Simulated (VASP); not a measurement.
# SiTc (P2_13) in VASP: single point with PBEsol

Aim: the single point of SiTc with PBEsol.

Everything below comes from runs of VASP 6.6.1. Logs are shortened: lines on timing, memory, paths and dates and some standing lists are left out, and cuts for length are marked.

## (1) The crystal as given

The structure is cubic, space group P2_13 (No. 198). The conventional cell has a = 4.746 Å, b = 4.746 Å, c = 4.746 Å, α = 90.00°, β = 90.00°, γ = 90.00°. Around Si (site symmetry 3) lie 7 Tc at 2.38 to 2.67 Å. Around Tc (site symmetry 3) lie 7 Si at 2.38 to 2.67 Å.

The cell comes from a database or a generator and needn't be the stable form of this composition.

## (2) Single point, PBEsol

Input file INCAR:

```
PREC = Accurate
ENCUT = 520
EDIFF = 1E-7
ISMEAR = 0
SIGMA = 0.1
LREAL = False
LASPH = True
NELM = 60
ALGO = Normal
ISIF = 2
LWAVE = False
LCHARG = True
GGA = PS
LELF = True
LVHAR = True
NBANDS = 44
```

Input file KPOINTS:

```
Automatic mesh
0
Gamma
  4 4 4
```

Input file POSCAR:

```
SiTc
1.0
    4.7461006800      0.0000000000      0.0000000000
    0.0000000000      4.7461006800      0.0000000000
    0.0000000000      0.0000000000      4.7461006800
Si Tc
4 4
Direct
    0.6550856600      0.1550856600      0.3449143400
    0.1550856600      0.3449143400      0.6550856600
    0.3449143400      0.6550856600      0.1550856600
    0.8449143400      0.8449143400      0.8449143400
    0.3654660400      0.8654660400      0.6345339600
    0.8654660400      0.6345339600      0.3654660400
    0.6345339600      0.3654660400      0.8654660400
    0.1345339600      0.1345339600      0.1345339600
```

Potentials or basis: VASP PAW PBE potentials, release 64 (Si, Tc_pv).

The run is started by

```bash
> cat potpaw_PBE.64/Si/POTCAR potpaw_PBE.64/Tc_pv/POTCAR > POTCAR
> mpirun -np 1 vasp_std > vasp.out
```

OUTCAR:

```text
PREC = Accurate
   ENCUT = 520
   EDIFF = 1E-7
   ISMEAR = 0
   LREAL = False
   LASPH = True
   NELM = 60
   ISIF = 2
   GGA = PS

 ion  position               nearest neighbor table
   1  0.655  0.155  0.345-   5 2.38   6 2.49   7 2.49   8 2.49   7 2.67   6 2.67   8 2.67   2 2.93
                             4 2.93   3 2.93   3 2.93   2 2.93   4 2.93
   2  0.155  0.345  0.655-   6 2.38   5 2.49   7 2.49   8 2.49   5 2.67   8 2.67   7 2.67   1 2.93
                             3 2.93   3 2.93   4 2.93   1 2.93   4 2.93
   3  0.345  0.655  0.155-   7 2.38   6 2.49   5 2.49   8 2.49   6 2.67   5 2.67   8 2.67   1 2.93
                             2 2.93   2 2.93   1 2.93   4 2.93   4 2.93
   4  0.845  0.845  0.845-   8 2.38   6 2.49   7 2.49   5 2.49   7 2.67   6 2.67   5 2.67   2 2.93
                             3 2.93   1 2.93   1 2.93   2 2.93   3 2.93
   5  0.365  0.865  0.635-   1 2.38   2 2.49   3 2.49   4 2.49   3 2.67   2 2.67   4 2.67   8 2.91
                             8 2.91   6 2.91   7 2.91   7 2.91   6 2.91
   6  0.865  0.635  0.365-   2 2.38   1 2.49   3 2.49   4 2.49   1 2.67   4 2.67   3 2.67   8 2.91
                             5 2.91   7 2.91   8 2.91   7 2.91   5 2.91
   7  0.635  0.365  0.865-   3 2.38   2 2.49   1 2.49   4 2.49   2 2.67   1 2.67   4 2.67   8 2.91
                             5 2.91   6 2.91   6 2.91   5 2.91   8 2.91
   8  0.135  0.135  0.135-   4 2.38   2 2.49   3 2.49   1 2.49   3 2.67   2 2.67   1 2.67   5 2.91
                             6 2.91   7 2.91   5 2.91   6 2.91   7 2.91

  LATTYP: Found a simple cubic cell.
 ALAT       =     4.7461006800

  Lattice vectors:

 A1 = (   4.7461006800,   0.0000000000,   0.0000000000)
 A2 = (   0.0000000000,   4.7461006800,   0.0000000000)
 A3 = (   0.0000000000,   0.0000000000,   4.7461006800)

Analysis of symmetry for initial positions (statically):
=====================================================================
 Subroutine PRICEL returns:
 Original cell was already a primitive cell.

 Routine SETGRP: Setting up the symmetry group for a
 simple cubic supercell.

 Subroutine GETGRP returns: Found 12 space group operations
 (whereof  3 operations were pure point group operations)
 out of a pool of 48 trial point group operations.

The static configuration has the point symmetry C_3 .
 The point group associated with its full space group is T   .

Analysis of symmetry for dynamics (positions and initial velocities):
=====================================================================
 Subroutine PRICEL returns:
 Original cell was already a primitive cell.

 Routine SETGRP: Setting up the symmetry group for a
 simple cubic supercell.

 Subroutine GETGRP returns: Found 12 space group operations
 (whereof  3 operations were pure point group operations)
 out of a pool of 48 trial point group operations.

The dynamic configuration has the point symmetry C_3 .
 The point group associated with its full space group is T   .

 Subroutine INISYM returns: Found 12 space group operations
 (whereof  3 operations are pure point group operations),
 and found     1 'primitive' translations

----------------------------------------------------------------------------------------

                                     Primitive cell

  volume of cell :     106.9082

  direct lattice vectors                    reciprocal lattice vectors
     4.746100680  0.000000000  0.000000000     0.210699281  0.000000000  0.000000000
     0.000000000  4.746100680  0.000000000     0.000000000  0.210699281  0.000000000
     0.000000000  0.000000000  4.746100680     0.000000000  0.000000000  0.210699281

  length of vectors
     4.746100680  4.746100680  4.746100680     0.210699281  0.210699281  0.210699281

  position of ions in fractional coordinates (direct lattice)
     0.655085660  0.155085660  0.344914340
     0.155085660  0.344914340  0.655085660
     0.344914340  0.655085660  0.155085660
     0.844914340  0.844914340  0.844914340
     0.365466040  0.865466040  0.634533960
     0.865466040  0.634533960  0.365466040
     0.634533960  0.365466040  0.865466040
     0.134533960  0.134533960  0.134533960

  ion indices of the primitive-cell ions
   primitive index   ion index
                 1           1
                 2           2
                 3           3
                 4           4
                 5           5
                 6           6
                 7           7
                 8           8

----------------------------------------------------------------------------------------

 KPOINTS: Automatic mesh

Automatic generation of k-mesh.
 Grid dimensions read from file:
 generate k-points for:    4    4    4

 Generating k-lattice:

  Cartesian coordinates                     Fractional coordinates (reciprocal lattice)
     0.052674820  0.000000000  0.000000000     0.250000000  0.000000000  0.000000000
     0.000000000  0.052674820  0.000000000     0.000000000  0.250000000  0.000000000
     0.000000000  0.000000000  0.052674820     0.000000000  0.000000000  0.250000000

  Length of vectors
     0.052674820  0.052674820  0.052674820

  Shift w.r.t. Gamma in fractional coordinates (k-lattice)
     0.000000000  0.000000000  0.000000000

 Subroutine IBZKPT returns following result:
 ===========================================

 Found     11 irreducible k-points:

 Following reciprocal coordinates:
            Coordinates               Weight
  0.000000  0.000000  0.000000      1.000000
  0.250000  0.000000  0.000000      6.000000
  0.500000  0.000000  0.000000      3.000000
  0.250000  0.250000  0.000000     12.000000
  0.500000  0.250000  0.000000      6.000000
 -0.250000  0.500000  0.000000      6.000000
  0.500000  0.500000  0.000000      3.000000
  0.250000  0.250000  0.250000      8.000000
  0.500000  0.250000  0.250000     12.000000
  0.500000  0.500000  0.250000      6.000000
  0.500000  0.500000  0.500000      1.000000
   k-points           NKPTS =     11   k-points in BZ     NKDIM =     11   number of bands    NBANDS=     44
   number of dos      NEDOS =    301   number of ions     NIONS =      8
   total plane-waves  NPLWV =  46656
   dimension x,y,z NGX =    36 NGY =   36 NGZ =   36
   dimension x,y,z NGXF=    72 NGYF=   72 NGZF=   72
   ions per type =               4   4
   NGX,Y,Z   is equivalent  to a cutoff of  12.61, 12.61, 12.61 a.u.
   NGXF,Y,Z  is equivalent  to a cutoff of  25.22, 25.22, 25.22 a.u.
 SYSTEM =  unknown system
   PREC   = accura    normal or accurate (medium, high low for compatibility)
   ISTART =      0    job   : 0-new  1-cont  2-samecut
   ICHARG =      2    charge: 1-file 2-atom 10-const
   ISPIN  =      1    spin polarized calculation?
   LNONCOLLINEAR =      F non collinear calculations
   LSORBIT =      F    spin-orbit coupling
   LASPH  =      T    aspherical Exc in radial PAW
   ENCUT  =  520.0 eV  38.22 Ry    6.18 a.u.   8.82  8.82  8.82*2*pi/ulx,y,z
   NELM   =     60;   NELMIN=  2; NELMDL= -5     # of ELM steps
   EDIFF  = 0.1E-06   stopping-criterion for ELM
   LREAL  =      F    real-space projection
   EDIFFG = 0.1E-05   stopping-criterion for IOM
   NSW    =      0    number of steps for IOM
   IBRION =     -1    ionic relax: 0-MD 1-quasi-New 2-CG
   NFREE  =      0    steps in history (QN), initial steepest desc. (CG)
   ISIF   =      2    stress and relaxation
   ISYM   =      2    0-nonsym 1-usesym 2-fastsym
   POTIM  = 0.5000    time-step for ionic-motion
   TEBEG  =    0.0;   TEEND  =   0.0 temperature during run
   PSTRESS=    0.0 pullay stress
   NELECT =      68.0000    total number of electrons
   NUPDOWN=      -1.0000    fix difference up-down
   EMIN   =  10.00;   EMAX   =-10.00  energy-range for DOS
   EFERMI =   0.00;   METHOD = LEGACY
   ISMEAR =     0;   SIGMA  =   0.10  broadening in eV -4-tet -1-fermi 0-gaus
   EFERMI_NEDOS =   21; number of points for ismear=-14 and -15
   IALGO  =     38    algorithm
   IMIX   =      4    mixing-type and parameters
     AMIX     =   0.40;   BMIX     =  1.00
     AMIX_MAG =   1.60;   BMIX_MAG =  1.00
  volume/ion in A,a.u.               =      13.36        90.18
  Fermi-wavevector in a.u.,A,eV,Ry     =   1.407908  2.660560 26.969524  1.982204
  Thomas-Fermi vector in A             =   2.530119
   LORBIT       =      0    0 simple, 1 ext, 2 COOP (PROOUT), +10 PAW based schemes
   GGA     = PS    functional components
   LHFCALC =     F    Hartree Fock is set to
   AEXX    =    0.0000 exact exchange contribution
   IVDW    =     0    specifies the selected vdW correction
   LEPSILON=     F    determine dielectric tensor
   LRPA    =     F    only Hartree local field effects (RPA)
 non-spin polarized calculation
 Gauss-broadening in eV      SIGMA  =   0.10
  energy-cutoff  :      520.00
  volume of cell :      106.91
 maximum number of plane-waves:      2897
   NGX = 17   NGY = 17   NGZ = 17

 number of electron      68.0000006 magnetization

 Free energy of the ion-electron system (eV)
  ---------------------------------------------------
  ext. energy  EPLUGINS =         0.00000000
  ---------------------------------------------------
  free energy    TOTEN  =       -72.77412484 eV

  energy without entropy =      -72.74615215  energy(sigma->0) =      -72.76013849

 E-fermi :  12.0818     XC(G=0): -12.9319

 val. band max:       12.0319243053   @ k =   0.2500   0.2500   0.2500
 cond. band min:      12.1122052873   @ k =   0.2500   0.0000   0.0000
 fundamental gap:      0.0802809820
 Fermi energy:        12.0817784463

 k-point     1 :       0.0000    0.0000    0.0000
  band No.  band energies     occupation
      1     -26.7122      2.00000
      2     -26.7122      2.00000
      3     -26.7122      2.00000
      4     -26.6728      2.00000
      5     -26.6728      2.00000
      6     -26.6728      2.00000
[... 36 lines left out ...]
     43      17.3555      0.00000
     44      17.3555      0.00000
[... 429 lines left out ...]
      4     -26.7632      2.00000
      5     -26.5175      2.00000
      6     -26.5175      2.00000
[... 36 lines left out ...]
     43      16.5768      0.00000
     44      16.5768      0.00000

------------------------ aborting loop because EDIFF is reached ----------------------------------------

  FORCE on cell =-STRESS in cart. coord.  units (eV):
  Direction    XX          YY          ZZ          XY          YZ          ZX
  --------------------------------------------------------------------------------------
  -------------------------------------------------------------------------------------
  Total       -1.6679910     -1.6679910     -1.6679910      0.0000000     -0.0000000      0.0000000
  in kB      -24.9973194    -24.9973194    -24.9973194      0.0000000     -0.0000000      0.0000000
  external PRESSURE =     -24.9973194 kB  Pullay stress =       0.0000000 kB

 VOLUME and BASIS-vectors are now :
 -----------------------------------------------------------------------------
  energy-cutoff  :      520.00
  volume of cell :      106.91
      direct lattice vectors                 reciprocal lattice vectors
     4.746100680  0.000000000  0.000000000     0.210699281  0.000000000  0.000000000
     0.000000000  4.746100680  0.000000000     0.000000000  0.210699281  0.000000000
     0.000000000  0.000000000  4.746100680     0.000000000  0.000000000  0.210699281

 POSITION                                       TOTAL-FORCE (eV/Angst)
 -----------------------------------------------------------------------------------
      3.10910      0.73605      1.63700         0.021143      0.021143     -0.021143
      0.73605      1.63700      3.10910         0.021143     -0.021143      0.021143
      1.63700      3.10910      0.73605        -0.021143      0.021143      0.021143
      4.01005      4.01005      4.01005        -0.021143     -0.021143     -0.021143
      1.73454      4.10759      3.01156        -0.075299     -0.075299      0.075299
      4.10759      3.01156      1.73454        -0.075299      0.075299     -0.075299
      3.01156      1.73454      4.10759         0.075299     -0.075299     -0.075299
      0.63851      0.63851      0.63851         0.075299      0.075299      0.075299
 -----------------------------------------------------------------------------------
    total drift:                               -0.000000     -0.000000     -0.000000

  FREE ENERGIE OF THE ION-ELECTRON SYSTEM (eV)
  ---------------------------------------------------
  free  energy   TOTEN  =       -72.7741248387 eV

  energy  without entropy=      -72.7461521452  energy(sigma->0) =      -72.76013849
```

Wall time 22 s (1 thread of Intel Xeon 6975P-C (Granite Rapids), shared host); peak memory 0.21 GiB.

Results:

| Quantity | Value |
| --- | --- |
| Free energy | -72.7741 eV |
| Pressure | -2.5 GPa |
| Largest force | 0.130 eV/Å |
| Band gap on the k mesh | none (metal or under the smearing width) |

Forces on the atoms (eV/Å):
```
Si   0.021  0.021 -0.021
Si   0.021 -0.021  0.021
Si  -0.021  0.021  0.021
Si  -0.021 -0.021 -0.021
Tc  -0.075 -0.075  0.075
Tc  -0.075  0.075 -0.075
Tc   0.075 -0.075 -0.075
Tc   0.075  0.075  0.075
```

Caveat: the PAW data sets were made with another functional, which shifts forces and pressure a little.
